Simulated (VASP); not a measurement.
# YS in VASP: work function with PBE

Aim: the work function of YS with PBE.

Program: VASP 6.6.1. These are calculated values, not measurements. Logs are shortened: lines on timing, memory, paths and dates and some standing lists are left out, and cuts for length are marked.

### 1 The cell of the first run

The cell holds a slab with vacuum, 8 atoms: a = 3.880 Å, b = 3.880 Å, c = 26.088 Å, α = 90.00°, β = 90.00°, γ = 120.00°.

### 2 Work function, PBE (the (1 1 1) slab of YS, cut from the database cell, not relaxed)

Contents of INCAR:

```
PREC = Accurate
ENCUT = 520
EDIFF = 1E-6
ISMEAR = 0
SIGMA = 0.05
LREAL = False
LASPH = True
NELM = 80
ALGO = Normal
ISIF = 2
LWAVE = False
LCHARG = True
LDIPOL = True
IDIPOL = 3
DIPOL = 0.5 0.5 0.500
GGA = PE
LELF = True
LVHAR = True
LVACPOTAV = True
```

Contents of KPOINTS:

```
Automatic mesh
0
Gamma
  8 8 1
```

Contents of POSCAR:

```
YS
1.0
    3.8801070404      0.0000000000      0.0000000000
   -1.9400535202      3.3602712664      0.0000000000
    0.0000000000      0.0000000000     26.0883294624
Y S
4 4
Direct
    0.3333333333      0.6666666667      0.2874848698
    0.0000000000      0.0000000000      0.4089220871
    0.6666666667      0.3333333333      0.5303593043
    0.3333333333      0.6666666667      0.6517965215
    0.6666666667      0.3333333333      0.3482034785
    0.3333333333      0.6666666667      0.4696406957
    0.0000000000      0.0000000000      0.5910779129
    0.6666666667      0.3333333333      0.7125151302
```

Potentials or basis: VASP PAW PBE potentials, release 64 (Y_sv, S).

Command:

```bash
> cat potpaw_PBE.64/Y_sv/POTCAR potpaw_PBE.64/S/POTCAR > POTCAR
> mpirun -np 1 vasp_std > vasp.out
```

OUTCAR:

```text
PREC = Accurate
   ENCUT = 520
   EDIFF = 1E-6
   ISMEAR = 0
   LREAL = False
   LASPH = True
   NELM = 80
   ISIF = 2
   GGA = PE

 ion  position               nearest neighbor table
   1  0.333  0.667  0.287-   5 2.74   5 2.74   5 2.74   2 3.88   2 3.88   2 3.88
   2  0.000  0.000  0.409-   6 2.74   5 2.74   6 2.74   5 2.74   6 2.74   5 2.74   3 3.88   3 3.88
                             3 3.88   1 3.88   1 3.88   1 3.88
   3  0.667  0.333  0.530-   6 2.74   7 2.74   6 2.74   7 2.74   7 2.74   6 2.74   2 3.88   4 3.88
                             4 3.88   2 3.88   2 3.88   4 3.88
   4  0.333  0.667  0.652-   7 2.74   7 2.74   7 2.74   8 2.74   8 2.74   8 2.74   3 3.88   3 3.88
                             3 3.88
   5  0.667  0.333  0.348-   2 2.74   2 2.74   2 2.74   1 2.74   1 2.74   1 2.74
   6  0.333  0.667  0.470-   2 2.74   3 2.74   3 2.74   2 2.74   2 2.74   3 2.74
   7  0.000  0.000  0.591-   3 2.74   4 2.74   3 2.74   4 2.74   3 2.74   4 2.74
   8  0.667  0.333  0.713-   4 2.74   4 2.74   4 2.74

  LATTYP: Found a hexagonal cell.
 ALAT       =     3.8801070404
 C/A-ratio  =     6.7236107640

  Lattice vectors:

 A1 = (   3.8801070404,   0.0000000000,   0.0000000000)
 A2 = (  -1.9400535202,   3.3602712664,   0.0000000000)
 A3 = (   0.0000000000,   0.0000000000,  26.0883294624)

Analysis of symmetry for initial positions (statically):
=====================================================================
 Subroutine PRICEL returns:
 Original cell was already a primitive cell.

 Routine SETGRP: Setting up the symmetry group for a
 hexagonal supercell.

 Subroutine GETGRP returns: Found  6 space group operations
 (whereof  6 operations were pure point group operations)
 out of a pool of 24 trial point group operations.

The static configuration has the point symmetry C_3v.

Analysis of symmetry for dynamics (positions and initial velocities):
=====================================================================
 Subroutine PRICEL returns:
 Original cell was already a primitive cell.

 Routine SETGRP: Setting up the symmetry group for a
 hexagonal supercell.

 Subroutine GETGRP returns: Found  6 space group operations
 (whereof  6 operations were pure point group operations)
 out of a pool of 24 trial point group operations.

The dynamic configuration has the point symmetry C_3v.

 Subroutine INISYM returns: Found  6 space group operations
 (whereof  6 operations are pure point group operations),
 and found     1 'primitive' translations

----------------------------------------------------------------------------------------

                                     Primitive cell

  volume of cell :     340.1452

  direct lattice vectors                    reciprocal lattice vectors
     3.880107040  0.000000000  0.000000000     0.257724849  0.148797511  0.000000000
    -1.940053520  3.360271266  0.000000000     0.000000000  0.297595022  0.000000000
     0.000000000  0.000000000 26.088329462     0.000000000  0.000000000  0.038331316

  length of vectors
     3.880107040  3.880107040 26.088329462     0.297595022  0.297595022  0.038331316

  position of ions in fractional coordinates (direct lattice)
     0.333333333  0.666666667  0.287484870
     0.000000000  0.000000000  0.408922087
     0.666666667  0.333333333  0.530359304
     0.333333333  0.666666667  0.651796522
     0.666666667  0.333333333  0.348203478
     0.333333333  0.666666667  0.469640696
     0.000000000  0.000000000  0.591077913
     0.666666667  0.333333333  0.712515130

  ion indices of the primitive-cell ions
   primitive index   ion index
                 1           1
                 2           2
                 3           3
                 4           4
                 5           5
                 6           6
                 7           7
                 8           8

----------------------------------------------------------------------------------------

 KPOINTS: Automatic mesh

Automatic generation of k-mesh.
 Grid dimensions read from file:
 generate k-points for:    8    8    1

 Generating k-lattice:

  Cartesian coordinates                     Fractional coordinates (reciprocal lattice)
     0.032215606  0.018599689  0.000000000     0.125000000  0.000000000  0.000000000
     0.000000000  0.037199378  0.000000000     0.000000000  0.125000000  0.000000000
     0.000000000  0.000000000  0.038331316     0.000000000  0.000000000  1.000000000

  Length of vectors
     0.037199378  0.037199378  0.038331316

  Shift w.r.t. Gamma in fractional coordinates (k-lattice)
     0.000000000  0.000000000  0.000000000

 Subroutine IBZKPT returns following result:
 ===========================================

 Found     10 irreducible k-points:

 Following reciprocal coordinates:
            Coordinates               Weight
  0.000000  0.000000  0.000000      1.000000
  0.125000  0.000000  0.000000      6.000000
  0.250000  0.000000  0.000000      6.000000
  0.375000  0.000000  0.000000      6.000000
  0.500000  0.000000  0.000000      3.000000
  0.125000  0.125000  0.000000      6.000000
  0.250000  0.125000  0.000000     12.000000
  0.375000  0.125000  0.000000     12.000000
  0.250000  0.250000  0.000000      6.000000
  0.375000  0.250000  0.000000      6.000000
   k-points           NKPTS =     10   k-points in BZ     NKDIM =     10   number of bands    NBANDS=     40
   number of dos      NEDOS =    301   number of ions     NIONS =      8
   total plane-waves  NPLWV = 176400
   dimension x,y,z NGX =    30 NGY =   30 NGZ =  196
   dimension x,y,z NGXF=    60 NGYF=   60 NGZF=  392
   ions per type =               4   4
   NGX,Y,Z   is equivalent  to a cutoff of  12.85, 12.85, 12.49 a.u.
   NGXF,Y,Z  is equivalent  to a cutoff of  25.71, 25.71, 24.98 a.u.
 SYSTEM =  unknown system
   PREC   = accura    normal or accurate (medium, high low for compatibility)
   ISTART =      0    job   : 0-new  1-cont  2-samecut
   ICHARG =      2    charge: 1-file 2-atom 10-const
   ISPIN  =      1    spin polarized calculation?
   LNONCOLLINEAR =      F non collinear calculations
   LSORBIT =      F    spin-orbit coupling
   LASPH  =      T    aspherical Exc in radial PAW
   ENCUT  =  520.0 eV  38.22 Ry    6.18 a.u.   7.21  7.21 48.51*2*pi/ulx,y,z
   NELM   =     80;   NELMIN=  2; NELMDL= -5     # of ELM steps
   EDIFF  = 0.1E-05   stopping-criterion for ELM
   LREAL  =      F    real-space projection
   EDIFFG = 0.1E-04   stopping-criterion for IOM
   NSW    =      0    number of steps for IOM
   IBRION =     -1    ionic relax: 0-MD 1-quasi-New 2-CG
   NFREE  =      0    steps in history (QN), initial steepest desc. (CG)
   ISIF   =      2    stress and relaxation
   ISYM   =      2    0-nonsym 1-usesym 2-fastsym
   POTIM  = 0.5000    time-step for ionic-motion
   TEBEG  =    0.0;   TEEND  =   0.0 temperature during run
   PSTRESS=    0.0 pullay stress
   NELECT =      68.0000    total number of electrons
   NUPDOWN=      -1.0000    fix difference up-down
   EMIN   =  10.00;   EMAX   =-10.00  energy-range for DOS
   EFERMI =   0.00;   METHOD = LEGACY
   ISMEAR =     0;   SIGMA  =   0.05  broadening in eV -4-tet -1-fermi 0-gaus
   EFERMI_NEDOS =   21; number of points for ismear=-14 and -15
   IALGO  =     38    algorithm
   IMIX   =      4    mixing-type and parameters
     AMIX     =   0.40;   BMIX     =  1.00
     AMIX_MAG =   1.60;   BMIX_MAG =  1.00
  volume/ion in A,a.u.               =      42.52       286.93
  Fermi-wavevector in a.u.,A,eV,Ry     =   0.957245  1.808930 12.467259  0.916318
  Thomas-Fermi vector in A             =   2.086245
   LORBIT       =      0    0 simple, 1 ext, 2 COOP (PROOUT), +10 PAW based schemes
   GGA     = PE    functional components
   LHFCALC =     F    Hartree Fock is set to
   AEXX    =    0.0000 exact exchange contribution
   IVDW    =     0    specifies the selected vdW correction
   LEPSILON=     F    determine dielectric tensor
   LRPA    =     F    only Hartree local field effects (RPA)
 non-spin polarized calculation
 Gauss-broadening in eV      SIGMA  =   0.05
  energy-cutoff  :      520.00
  volume of cell :      340.15
 maximum number of plane-waves:      9197
 NGX is ok and might be reduce to    30
   NGX = 15   NGY = 15   NGZ = 97

 dipolmoment           0.000000      0.000000     -0.005798 electrons x Angstroem

 number of electron      67.9999992 magnetization

 dipolmoment           0.000000      0.000000      0.209253 electrons x Angstroem

 Free energy of the ion-electron system (eV)
  ---------------------------------------------------
  ext. energy  EPLUGINS =         0.00000000
  ---------------------------------------------------
  free energy    TOTEN  =       -56.02162508 eV

  energy without entropy =      -56.01590801  energy(sigma->0) =      -56.01876655

 E-fermi :   0.4621     XC(G=0):  -5.9104

 val. band max:        0.4411330798   @ k =   0.3750   0.0000   0.0000
 cond. band min:       0.4744807892   @ k =   0.1250   0.1250   0.0000
 fundamental gap:      0.0333477094
 Fermi energy:         0.4621341051

 k-point     1 :       0.0000    0.0000    0.0000
  band No.  band energies     occupation
      1     -43.0863      2.00000
      2     -42.9084      2.00000
      3     -42.7986      2.00000
      4     -41.9188      2.00000
      5     -23.2759      2.00000
      6     -23.1281      2.00000
[... 32 lines left out ...]
     39       1.4607      0.00000
     40       1.6501      0.00000

 k-point     2 :       0.1250    0.0000    0.0000
  band No.  band energies     occupation
      1     -43.0839      2.00000
      2     -42.9055      2.00000
      3     -42.7959      2.00000
      4     -41.9161      2.00000
      5     -23.2632      2.00000
      6     -23.1152      2.00000
[... 333 lines left out ...]
     39       2.6393      0.00000
     40       3.1326      0.00000

 k-point    10 :       0.3750    0.2500    0.0000
  band No.  band energies     occupation
      1     -43.0681      2.00000
      2     -42.8867      2.00000
      3     -42.7780      2.00000
      4     -41.8984      2.00000
      5     -23.1887      2.00000
      6     -23.1447      2.00000
[... 32 lines left out ...]
     39       2.6471      0.00000
     40       2.7509      0.00000

------------------------ aborting loop because EDIFF is reached ----------------------------------------

  FORCE on cell =-STRESS in cart. coord.  units (eV):
  Direction    XX          YY          ZZ          XY          YZ          ZX
  --------------------------------------------------------------------------------------
  -------------------------------------------------------------------------------------
  Total        0.5821578      0.5821578      0.5073204     -0.0000000      0.0000000      0.0000000
  in kB        2.7421235      2.7421235      2.3896187     -0.0000000      0.0000000      0.0000000
  external PRESSURE =       2.6246219 kB  Pullay stress =       0.0000000 kB

 VOLUME and BASIS-vectors are now :
 -----------------------------------------------------------------------------
  energy-cutoff  :      520.00
  volume of cell :      340.15
      direct lattice vectors                 reciprocal lattice vectors
     3.880107040  0.000000000  0.000000000     0.257724849  0.148797511  0.000000000
    -1.940053520  3.360271266  0.000000000     0.000000000  0.297595022  0.000000000
     0.000000000  0.000000000 26.088329462     0.000000000  0.000000000  0.038331316

 POSITION                                       TOTAL-FORCE (eV/Angst)
 -----------------------------------------------------------------------------------
     -0.00000      2.24018      7.50000         0.000000     -0.000000      0.070012
      0.00000      0.00000     10.66809         0.000000     -0.000000     -0.232775
      1.94005      1.12009     13.83619        -0.000000     -0.000000     -0.344293
     -0.00000      2.24018     17.00428        -0.000000      0.000000      2.954581
      1.94005      1.12009      9.08405         0.000000     -0.000000     -0.094997
     -0.00000      2.24018     12.25214         0.000000      0.000000      0.051507
      0.00000      0.00000     15.42024         0.000000     -0.000000     -0.614066
      1.94005      1.12009     18.58833         0.000000     -0.000000     -1.789968
 -----------------------------------------------------------------------------------
    total drift:                               -0.000000     -0.000000     -0.000443

  FREE ENERGIE OF THE ION-ELECTRON SYSTEM (eV)
  ---------------------------------------------------
  free  energy   TOTEN  =       -56.0216250835 eV

  energy  without entropy=      -56.0159080146  energy(sigma->0) =      -56.01876655

 vacuum level on the upper side and lower side of the slab         7.080         4.173
```

Run time: 12 min. Hardware: 1 thread of Intel Xeon Platinum 8375C at 2.90GHz (Ice Lake), shared host; peak memory 0.48 GiB.

Results:

```
Free energy                     : -56.0216 eV
Largest force                   : 2.955 eV/Å
Band gap on the k mesh          : none (metal or under the smearing width)
Work function of the upper face : 6.62 eV
Work function of the lower face : 3.71 eV
```

Forces in eV/Å, atoms in the order of the input:
```
Y    0.000  0.000  0.070
Y    0.000  0.000 -0.233
Y    0.000  0.000 -0.344
Y    0.000  0.000  2.955
S    0.000  0.000 -0.095
S    0.000  0.000  0.052
S    0.000  0.000 -0.614
S    0.000  0.000 -1.790
```

Levels at points of the mesh, in eV from the Fermi level:
```tsv
k point	band 30	band 31	band 32	band 33	band 34	band 35	band 36	band 37	band 38	band 39
(0.00, 0.00, 0.00)	-1.70	-0.99	-0.81	-0.81	0.11	0.22	0.22	0.48	1.00	1.00
(0.50, 0.00, 0.00)	-2.39	-1.90	-1.41	-1.01	-0.44	0.39	0.93	1.65	2.23	2.56
```
